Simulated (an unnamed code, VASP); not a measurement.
# NbH2 in two plane-wave programs, part 2 of 2

One calculation is typed for both programs; each brings its own data sets. How far apart do they land? The cell is taken from a series of runs on this material, whose earlier steps may have relaxed, scaled, displaced or heated it; both programs get it as it stands.

VASP 6.6.1 and the unnamed code.

So far: Set-up; VASP: zone-centre phonons, PBEsol.

## (3) the unnamed code: zone-centre phonons, PBEsol

Level of this step: the unnamed code beside VASP: Kohn-Sham DFT, plane waves, PBEsol (unnamed code).

The unnamed code runs on its default PAW (the set named soft_2) files.

The same cell, functional, mesh and smearing now go to the unnamed code, which takes its cutoff from its data sets.

input.yaml

```yaml
crystal:
  lattice:
    - [0.0, 2.2588959129, 2.2588959129]
    - [2.2588959129, 0.0, 2.2588959129]
    - [2.2588959129, 2.2588959129, 0.0]
  atoms:
    - { symbol: Nb, position: [0.0, 0.0, 0.0] }
    - { symbol: H, position: [0.25, 0.25, 0.25] }
    - { symbol: H, position: [0.75, 0.75, 0.75] }
kpoints:
  mp_grid: { grid: [16, 16, 16] }
hamiltonian:
  xc: pbesol
scf:
  occupations: { method: methfessel_paxton, width: 0.15 }
output:
  eigenvalues: true
phonons:
  method: dfpt
  qmesh: [4, 4, 4]
  temperatures: { t_max: 1000, t_step: 50 }
  qpath:
    path:
      - [[0.0, 0.0, 0.0], [0.5, 0.0, 0.5], [0.625, 0.25, 0.625]]
      - [[0.375, 0.375, 0.75], [0.0, 0.0, 0.0], [0.5, 0.5, 0.5], [0.5, 0.25, 0.75], [0.5, 0.0, 0.5]]
    npoints: 10
```

Command:

```bash
dft run input.yaml --threads 4 --pin off --max-ram 7168MiB --backend cpu --events-out ev --progress --plain --runs-dir out
```

Numbers of over 12 decimals in the logs are rounded to 6 here.

Output:

```text
Engine: dft, aarch64-unknown-linux-gnu
Pseudopotentials: kind: paw
Pseudopotential: Nb, paw, valence charge 13, recommended cutoff 420 eV (normal), Nb.paw
Pseudopotential: H, paw, valence charge 1, recommended cutoff 420 eV (normal), H.paw
Functional definition: PBEsol
  exchange = pbesol_x
  correlation = pbesol_c
Crystal: 3 atoms, lattice volume = 23.053 Å³
Basis set: ecut = 420 eV, 459 PW (Γ), exchange–correlation on 48×48×48 points (8 copies of the dense FFT grid, shifted against one another)
Bands: 12, of which v1, the nominal top of the filled ones, is band 8 counted from 1 (7 counted from 0)
Symmetry: 48 space group operations
k-points: 145 of 4096
Non-local potential: Nb, projectors of the file, l = 0: 3, l = 1: 2, l = 2: 2, l = 3: 1
Non-local potential: H, projectors of the file, l = 0: 2, l = 1: 1
PAW form: soft (Blöchl's): semilocal exchange-correlation on the pseudo side does not see the compensation charge
PAW frozen core: Nb, regenerated for the run's functional, and the local potential with it (the file was generated under x = pbe(κ = 0.804, μ = 0.219515), c = pbe(β = 0.066725))
PAW one-centre angular grid: Nb, 590 points (default); XC on 64 Gauss nodes
PAW one-centre angular grid: H, 110 points (default); XC on 64 Gauss nodes
Initial density: superposition of atomic densities (neutral atoms: chi_scale 0, normalization atom), corrected by the library's trained network
Initial wavefunctions: pseudopotential atomic-orbital guess
Functional: x = pbesol(κ = 0.804, μ = 0.123457), c = pbesol(β = 0.046)
SCF iter   1: F=—  HF=-4527.705313 eV  |F-HF|=—  |Δ(HF+E_count)|=         —  Δρ=7.78e-3  dr2=8.56e-3  ethr=1.77e-3  ⟨swp⟩=5.0  Hψ=9278  notcnv=0
preconditioner: auto → none  [metal: Δε(μ)=0.025 eV  Ē_g=8.960 eV  σ=0.150 eV  W_gap=0.14  n_scr=8 (ndim 8)  ℏωp=20.5 eV  f_vac=0.000  D(μ)=0.84/eV (n_scr^D=8)  sad-step TF]
SCF iter   2: F=—  HF=-4527.703547 eV  |F-HF|=—  |Δ(HF+E_count)|=   1.77e-3  S|Δr|=    0.00e0  Δρ=4.20e-3  dr2=2.64e-3  ethr=5.71e-5  ⟨swp⟩=1.0  Hψ=2900  notcnv=0
SCF iter   3: F=—  HF=-4527.702766 eV  |F-HF|=—  |Δ(HF+E_count)|=   7.81e-4  S|Δr|=    0.00e0  Δρ=2.50e-4  dr2=1.02e-5  ethr=1.76e-5  ⟨swp⟩=2.0  Hψ=1940  notcnv=0
SCF iter   4: F=—  HF=-4527.702765 eV  |F-HF|=—  |Δ(HF+E_count)|=   1.57e-6  S|Δr|=    0.00e0  Δρ=1.16e-4  dr2=1.90e-6  ethr=6.80e-8  ⟨swp⟩=2.2  Hψ=2632  notcnv=0
SCF iter   5: F=—  HF=-4527.702765 eV  |F-HF|=—  |Δ(HF+E_count)|=   1.41e-7  S|Δr|=    0.00e0  Δρ=2.66e-5  dr2=5.05e-8  ethr=1.27e-8  ⟨swp⟩=2.2  Hψ=2645  notcnv=0
SCF iter   6: F=—  HF=-4527.702765 eV  |F-HF|=—  |Δ(HF+E_count)|=   1.20e-8  S|Δr|=    0.00e0  Δρ=8.21e-6  dr2=5.72e-9  ethr=3.37e-10  ⟨swp⟩=1.0  Hψ=1716  notcnv=0
SCF iter   7: F=—  HF=-4527.702765 eV  |F-HF|=—  |Δ(HF+E_count)|=   1.73e-9  S|Δr|=    0.00e0  Δρ=7.52e-7  dr2=4.26e-11  ethr=3.82e-11  ⟨swp⟩=2.2  Hψ=2692  notcnv=0
SCF iter   8: F=-4527.702765 eV  HF=-4527.702765 eV  |F-HF|=1.82e-12  |Δ(HF+E_count)|=  1.82e-12  S|Δr|=    0.00e0  Δρ=4.66e-8  dr2=1.59e-13  ethr=1.00e-12  ⟨swp⟩=5.6  Hψ=6730  notcnv=0
SCF 1 converged in 8 iterations: F = -4527.702765 eV  dr2 = 1.59e-13
  greatest PAW one-centre occupation: 0.997 electrons in one spin orbital (limit 2), on the Nb atom at site 0 (counted from 0), in its partial waves of l = 0
phonons: the bands overlap, so this run is a metal and interpolates without the dipole-dipole term. If the crystal is really an insulator or semiconductor, its LO-TO splitting is missing
NSCF: frozen V_eff on 145 k-points
NSCF: frozen V_eff on 349 k-points
DFPT response loops at q = (0, 0, 0) (fractional): preconditioner auto → Kerker (q_TF=auto, 2.540 Å⁻¹) (partly filled bands, converged f_vac=0.000); β = 1.00, the filter's whole step (`scf.mixing.beta` (0.50) is not read by the response loops under this deck's `scf.mixing.preconditioner`; to damp them name `kerker` or `kerker_dos`, under which they read `scf.mixing.beta`, and type it under 1.00, their step now; both keys bind the ground state too); Broyden in place of MSR1
NSCF: frozen V_eff on 4352 k-points
DFPT response loops at q = (0, 0, 0.25) (fractional): mixed as the last ones told, above
NSCF: frozen V_eff on 2196 k-points
DFPT response loops at q = (0, 0, -0.5) (fractional): mixed as the last ones told, above
NSCF: frozen V_eff on 2320 k-points
DFPT response loops at q = (0, 0.25, 0.25) (fractional): mixed as the last ones told, above
NSCF: frozen V_eff on 8192 k-points
DFPT response loops at q = (0, 0.25, -0.5) (fractional): mixed as the last ones told, above
NSCF: frozen V_eff on 4352 k-points
DFPT response loops at q = (0, 0.25, -0.25) (fractional): mixed as the last ones told, above
NSCF: frozen V_eff on 1242 k-points
DFPT response loops at q = (0, -0.5, -0.5) (fractional): mixed as the last ones told, above
NSCF: frozen V_eff on 2320 k-points
DFPT response loops at q = (0.25, -0.5, -0.25) (fractional): mixed as the last ones told, above
SCF converged after 8 iterations
Stability not checked: this state was not tested for a lower state beside it, because cold or Methfessel-Paxton smearing, or corrected tetrahedra, fill the levels in a way that the test cannot read (fill_not_monotonic; see scf.lower_state_search)
Free energy (F): -4527.702765 eV
Harris-Foulkes:  -4527.702765 eV  (|F-HF|=1.82e-12)
Internal energy: -4527.703753 eV  (E = F + TS)
E sigma→0 (E₀):  -4527.703012 eV
Entropy (-TS):   0.000988 eV (0.329 meV/atom)
Fermi energy:    15.574170 eV
--- Per-component energies (eV) ---
  E_band       = -97.796289
  E_kinetic    = 424.342358
  E_local      = -790.367272  (includes V_loc(G=0)·N_el)
  E_nonlocal   = 124.086095
  E_hartree    = 245.665257
  E_xc         = -193.550095
  E_vxc        = -237.453313  (∫ρ·V_xc dr)
  E_paw        = -3018.688912  (= ΣΔE_a)
  E_vpaw       = -109.732173  (= ΣTr[D̂ρ^β])
  E_aug_tail   = -0.002497  (compensation charges beyond the density's cutoff)
  E_ewald      = -1319.377396
  E_core_change = 0.188709  (= ΣΔE_core)
  E_smearing   = 0.000988  (= −TS)
  E_closure    = -0.000000  (closes the sum)
  Σ components = -4527.702765   (vs F -4527.702765, Δ=0.00e0)
--- Band table (eV; the first three rows and the last of 145) ---
  k-point 0: bands = [... 4 lower, 4.7214, 14.1428, 14.1428, 14.1428, 14.4459, 16.8761, 16.8761, 28.0240]
  k-point 1: bands = [... 4 lower, 4.8331, 13.0242, 14.2001, 14.2001, 15.7013, 16.8261, 16.8261, 26.9141]
  k-point 2: bands = [... 4 lower, 5.1529, 11.9405, 14.3496, 14.3496, 16.7171, 16.7171, 17.1773, 25.6522]
  k-point 144: bands = [... 4 lower, 9.0647, 9.0647, 12.2648, 15.8881, 18.5701, 20.6182, 20.6182, 22.2522]
--- Phonons (Γ-DFPT): 2 representative perturbations + reference (Σ response iterations 6) ---
  ASR residual: 1.083e-5 → 0.000e0 eV/Å²; symmetrization residual: 5.742e-7 eV/Å²
  ASR residual per site (eV/Å²): 1.07e-5 1.08e-5 1.08e-5
  Γ frequencies (cm⁻¹): 0.00 0.00 0.00 1110.98 1110.98 1110.98 1298.54 1298.54 1298.54
--- Phonons (arbitrary-q DFPT): 8 irreducible q on the 4×4×4 mesh ---
  q = [0.0000, 0.0000, 0.0000] (star 1, of the zone-centre solve; hermiticity 1.28e-7, symmetrization 1.27e-13): -0.00 -0.00 0.00 1110.98 1110.98 1110.98 1298.54 1298.54 1298.54
  q = [0.0000, 0.0000, 0.2500] (star 8, 2 solved perturbations on 2176 of 4096 k-point pairs; hermiticity 4.39e-8, symmetrization 4.47e-14): 93.39 93.39 171.19 1133.41 1133.41 1223.60 1309.95 1318.19 1318.19
  q = [0.0000, 0.0000, -0.5000] (star 4, 2 solved perturbations on 1098 of 4096 k-point pairs; hermiticity 2.68e-8, symmetrization 3.69e-14): 143.65 143.65 204.91 1177.82 1177.82 1279.72 1308.47 1308.47 1316.18
  q = [0.0000, 0.2500, 0.2500] (star 6, 4 solved perturbations in 3616 linear systems a pass and spin channel, the states on 1160 of 4096 k-point pairs; hermiticity 4.17e-8, symmetrization 4.00e-14): 118.21 118.21 191.60 1127.92 1127.92 1243.24 1296.80 1339.20 1339.20
  q = [0.0000, 0.2500, -0.5000] (star 24, 4 solved perturbations in 12544 linear systems a pass and spin channel, the states on 4096 of 4096 k-point pairs; hermiticity 1.73e-8, symmetrization 3.86e-14): 158.26 161.47 205.82 1199.49 1213.44 1225.39 1310.09 1310.10 1364.48
  q = [0.0000, 0.2500, -0.2500] (star 12, 4 solved perturbations in 6672 linear systems a pass and spin channel, the states on 2176 of 4096 k-point pairs; hermiticity 2.94e-8, symmetrization 4.43e-14): 132.16 146.16 205.73 1181.29 1194.54 1249.34 1290.63 1319.02 1342.19
  q = [0.0000, -0.5000, -0.5000] (star 3, 4 solved perturbations in 1940 linear systems a pass and spin channel, the states on 621 of 4096 k-point pairs; hermiticity 2.35e-8, symmetrization 3.78e-14): 170.97 170.97 228.09 1190.98 1268.67 1268.67 1294.64 1294.64 1375.51
  q = [0.2500, -0.5000, -0.2500] (star 6, 4 solved perturbations in 3498 linear systems a pass and spin channel, the states on 1160 of 4096 k-point pairs; hermiticity 1.76e-8, symmetrization 8.06e-14): 157.31 200.47 200.47 1190.28 1257.22 1278.13 1278.13 1287.17 1401.47
  sum rule: each row above includes the acoustic sum rule's correction from the zone centre's row sums; it moved no ω² by more than (1.71 cm⁻¹)²
  mesh force constants: q→R imaginary residual 2.04e-18; ASR residual 1.083e-5 → 0.000e0 eV/Å²; symmetrization residual 7.105e-15 eV/Å²
  interpolated dispersion: 62 rows × 9 modes
  density of states and harmonic sums: on the 24×24×24 q-mesh, interpolated from the force constants of a 4×4×4 supercell (no non-analytic term)
  largest difference from the sums on the solved wave vectors: F 1.22e-2 eV, S 1.62e-5 and C_V 4.04e-6 eV/K
  zero-point energy: 0.499734 eV/cell   skipped modes (ω ≤ 0): 3   left out of the sums: 2.41e-5 of the cell's modes: C_V's classical limit lies that fraction below 3 k_B per atom; for a crystal, a wire or a layer, F and S can be off by more, and a phonons.interpolated_qmesh denser along its periods is the remedy for the sampling
```

Wall time 3 min (4 threads of Arm Neoverse V2, shared host).

## (4) Side by side

Known differences besides the potentials themselves: VASP's run holds the zone centre alone; the cutoff is 420 eV in the unnamed code and 500 eV in VASP; the unnamed code makes its cores anew for this functional, VASP keeps those of its PBE data sets. Total energies have different zeros and are not compared.

Compared:

```
                  quantity  unnamed   VASP  difference
optical mode 1 to 3 (cm⁻¹)  1111.0  1115.6     -0.42 %
optical mode 4 to 6 (cm⁻¹)  1298.5  1303.7     -0.40 %
```

Modes are paired by rising frequency, not by their patterns, so a pair may set unlike modes beside each other; they are those without the splitting of longitudinal modes.

## (5) Results

```json
{
 "r.m.s. difference of the optical zone-centre modes, each program's sorted by frequency (zone-centre phonons, PBEsol)": "4.9 cm⁻¹"
}
```

The r.m.s. difference of the optical zone-centre modes, each program's sorted by frequency is 4.9 cm⁻¹ (zone-centre phonons, PBEsol). How closely two codes agree says nothing of how well the functional describes the real material.

[Lines on the potential files, build, host, timing and source positions are cut from VASP's logs without a mark.]

[Logs are printed without paths, hosts, clocks, repeated set-up lines and the standing remarks that a program may print on its own settings, such as how far it seeks lower states.]

[Hosts, paths, dates, database ids (printed as entryN), source tags and the programs' standing remarks are cut or masked in the printed files.]

[VASP runs that did not converge can be left out without a line of their own.]
